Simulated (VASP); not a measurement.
# InSe: molecular dynamics, part 2 of 6

What do the atoms of InSe do when heated? The start is a cell from a database of measured crystal structures.

VASP 6.6.1; LDA; plane waves and PAW (In, Se).

So far. Step 2 (Relax the host): The run ended after 20 ionic steps, 1.814 eV below its first step, once forces and stress met EDIFFG = -0.02. The relaxed cell has a = 3.986, c = 16.427 Å (conventional setting).

The database entry behind the starting cell differs from later determinations by our own check (c about 1.7 % long), so it need not match the best structure at ambient conditions.

### Step 3. Relax the host again, on a new basis

The volume changed by more than 5 %, so the plane waves of the start no longer fit; a second relaxation removes that error.

The input, INCAR:

```
SYSTEM = InSe
PREC = Accurate
ENCUT = 350
EDIFF = 1E-06
NELM = 120
ISMEAR = 0
SIGMA = 0.1
LREAL = .FALSE.
ALGO = Normal
GGA = CA
NBANDS = 26
LORBIT = 11
LWAVE = .FALSE.
LCHARG = .FALSE.
KPAR = 4
LASPH = .TRUE.
IBRION = 2
NSW = 30
ISIF = 3
EDIFFG = -0.02
POTIM = 0.4
```

The input, POSCAR:

```
InSe
1.0
    3.9857651497      0.0000000000      0.0000000000
   -1.9928825749      3.4517738732      0.0000000000
    0.0000000000      0.0000000000     16.4271995765
In Se
4 4
Direct
    0.6666666667      0.3333333333      0.8331650889
    0.3333333333      0.6666666667      0.3331650889
    0.6666666667      0.3333333333      0.6668349111
    0.3333333333      0.6666666667      0.1668349111
    0.6666666667      0.3333333333      0.4113092555
    0.3333333333      0.6666666667      0.9113092555
    0.6666666667      0.3333333333      0.0886907445
    0.3333333333      0.6666666667      0.5886907445
```

The input, KPOINTS:

```
Automatic mesh
0
Gamma
6 6 2
0 0 0
```

The projector-augmented-wave data sets are In and Se (LDA family, release 64).

Run with:

```sh
mpirun -np 4 vasp_std
```

What it wrote:

```text
[... set-up lines as in an earlier step ...]
 entering main loop
       N       E                     dE             d eps       ncg     rms          rms(c)
DAV:   1     0.152915624989E+03    0.15292E+03   -0.10537E+04   728   0.808E+02
DAV:   2    -0.188036261205E+02   -0.17172E+03   -0.16530E+03   966   0.155E+02
DAV:   3    -0.342071348787E+02   -0.15404E+02   -0.15316E+02   938   0.521E+01
DAV:   4    -0.344439765846E+02   -0.23684E+00   -0.23644E+00   942   0.739E+00
DAV:   5    -0.344475909725E+02   -0.36144E-02   -0.36121E-02   920   0.868E-01    0.102E+01
DAV:   6    -0.335415625287E+02    0.90603E+00   -0.12888E+00   850   0.425E+00    0.627E+00
DAV:   7    -0.333637433349E+02    0.17782E+00   -0.69286E-01   798   0.278E+00    0.107E+00
DAV:   8    -0.333472620231E+02    0.16481E-01   -0.53880E-02   882   0.982E-01    0.620E-01
DAV:   9    -0.333456755194E+02    0.15865E-02   -0.10282E-02   810   0.423E-01    0.160E-01
DAV:  10    -0.333455875924E+02    0.87927E-04   -0.42914E-04   954   0.909E-02    0.890E-02
DAV:  11    -0.333455834705E+02    0.41219E-05   -0.15193E-04   848   0.502E-02    0.170E-02
DAV:  12    -0.333455835448E+02   -0.74246E-07   -0.47262E-06   916   0.910E-03
   1 F= -.33345584E+02 E0= -.33345470E+02  d E =-.333456E+02
 curvature:   0.00 expect dE= 0.000E+00 dE for cont linesearch  0.000E+00
 trial: gam= 0.00000 g(F)=  0.650E-04 g(S)=  0.974E-04 ort = 0.000E+00 (trialstep = 0.100E+01)
 search vector abs. value=  0.162E-03
 reached required accuracy - stopping structural energy minimisation
```

It took 32 s on 4 MPI ranks of Intel Xeon Platinum 8259CL at 2.50GHz (Skylake/Cascade Lake), shared host; peak memory 0.82 GiB; 82 s of CPU time.

From OUTCAR (step 3):

```text
  LATTYP: Found a hexagonal cell.
 ALAT       =     3.9857651497
 C/A-ratio  =     4.1214670106

 Found     14 irreducible k-points:

   k-points           NKPTS =     14   k-points in BZ     NKDIM =     14   number of bands    NBANDS=     26

   dimension x,y,z NGX =    24 NGY =   24 NGZ =  100
   dimension x,y,z NGXF=    48 NGYF=   48 NGZF=  200

   ENCUT  =  350.0 eV  25.72 Ry    5.07 a.u.   6.08  6.08 25.06*2*pi/ulx,y,z

   NELECT =      36.0000    total number of electrons

 E-fermi :   3.3483

 k-point     1 :       0.0000    0.0000    0.0000
  band No.  band energies     occupation
    ...
     14       2.0060      2.00000
     15       2.0060      2.00000
     16       2.0912      2.00000
     17       2.0912      2.00000
     18       3.2094      1.95046
     19       3.4871      0.04954
     20       4.9853      0.00000
     21       5.2490      0.00000
     22       5.2642      0.00000
     23       7.3115      0.00000
    ...

 k-point     2 :       0.1667    0.0000    0.0000
  band No.  band energies     occupation
    ...
     14       1.5044      2.00000
     15       1.7068      2.00000
     16       1.8360      2.00000
     17       2.0277      2.00000
     18       2.9628      2.00000
     19       4.8119      0.00000
     20       5.3767      0.00000
     21       5.6897      0.00000
     22       6.0556      0.00000
     23       6.6738      0.00000
    ...

  Total       -0.0985410     -0.0985410     -0.0278658      0.0000000      0.0000000     -0.0000000
  in kB       -0.6985703     -0.6985703     -0.1975445      0.0000000      0.0000000     -0.0000000
  external PRESSURE =      -0.5315617 kB  Pullay stress =       0.0000000 kB

  energy-cutoff  :      350.00
  volume of cell :      226.00
      direct lattice vectors                 reciprocal lattice vectors
     3.985765150  0.000000000  0.000000000     0.250892856  0.144853058  0.000000000
    -1.992882575  3.451773873  0.000000000     0.000000000  0.289706115  0.000000000
     0.000000000  0.000000000 16.427199577     0.000000000  0.000000000  0.060874648

 POSITION                                       TOTAL-FORCE (eV/Angst)
 -----------------------------------------------------------------------------------
      1.99288      1.15059     13.68657         0.000000      0.000000      0.015412
     -0.00000      2.30118      5.47297        -0.000000      0.000000      0.015412
      1.99288      1.15059     10.95423         0.000000     -0.000000     -0.015412
     -0.00000      2.30118      2.74063        -0.000000     -0.000000     -0.015412
      1.99288      1.15059      6.75666         0.000000      0.000000     -0.013555
     -0.00000      2.30118     14.97026         0.000000     -0.000000     -0.013555
      1.99288      1.15059      1.45694        -0.000000      0.000000      0.013555
     -0.00000      2.30118      9.67054        -0.000000     -0.000000      0.013555
 -----------------------------------------------------------------------------------
    total drift:                               -0.000000      0.000000      0.000000

  FREE ENERGIE OF THE ION-ELECTRON SYSTEM (eV)
  ---------------------------------------------------
  free  energy   TOTEN  =       -33.3455835448 eV

  energy  without entropy=      -33.3453557033  energy(sigma->0) =      -33.34546962

 total charge
# of ion       s       p       d       tot
------------------------------------------
    1        1.235   1.337   0.187   2.759
    2        1.235   1.337   0.187   2.759
    3        1.235   1.337   0.187   2.759
    4        1.235   1.337   0.187   2.759
    5        1.481   2.330   0.021   3.832
    6        1.481   2.330   0.021   3.832
    7        1.481   2.330   0.021   3.832
    8        1.481   2.330   0.021   3.832
--------------------------------------------------
tot         10.864  14.669   0.834  26.367

[... 3 parts as in an earlier step ...]

[... 7 further parts left out ...]
```

CONTCAR:

```
InSe
   1.00000000000000
     3.9857651497000002    0.0000000000000000    0.0000000000000000
    -1.9928825749000001    3.4517738732000001    0.0000000000000000
     0.0000000000000000    0.0000000000000000   16.4271995765000014
  In              Se
     4     4
Direct
     0.6666666667000030    0.3333333332999970    0.8331650889000031
     0.3333333332999970    0.6666666667000030    0.3331650889000031
     0.6666666667000030    0.3333333332999970    0.6668349110999969
     0.3333333332999970    0.6666666667000030    0.1668349110999969
     0.6666666667000030    0.3333333332999970    0.4113092555000009
     0.3333333332999970    0.6666666667000030    0.9113092555000009
     0.6666666667000030    0.3333333332999970    0.0886907444999991
     0.3333333332999970    0.6666666667000030    0.5886907444999991
```

Little changed from the start: no atom moved by 0.005 Å and no cell edge by 0.1 %.

This step gave:

```yaml
electronic_cycles: 12
free_energy_toten: -33.35 eV
energy_at_zero_smearing: -33.35 eV
fermi_energy: 3.348 eV
gap_on_the_k_mesh: 0.2777 eV
least_direct_gap_on_the_k_mesh: 0.2777 eV
```

The start already met the threshold, so nothing moved.

[end of part 2 of 6]

[Lines on the potential files, build, host, timing and source positions are cut from VASP's logs without a mark.]

[Logs are printed without paths, hosts, clocks, repeated set-up lines and the standing remarks that a program may print on its own settings, such as how far it seeks lower states.]

[Hosts, paths, dates, database ids (printed as entryN), source tags and the programs' standing remarks are cut or masked in the printed files.]

[Runs that stopped without an error message from VASP are left out.]
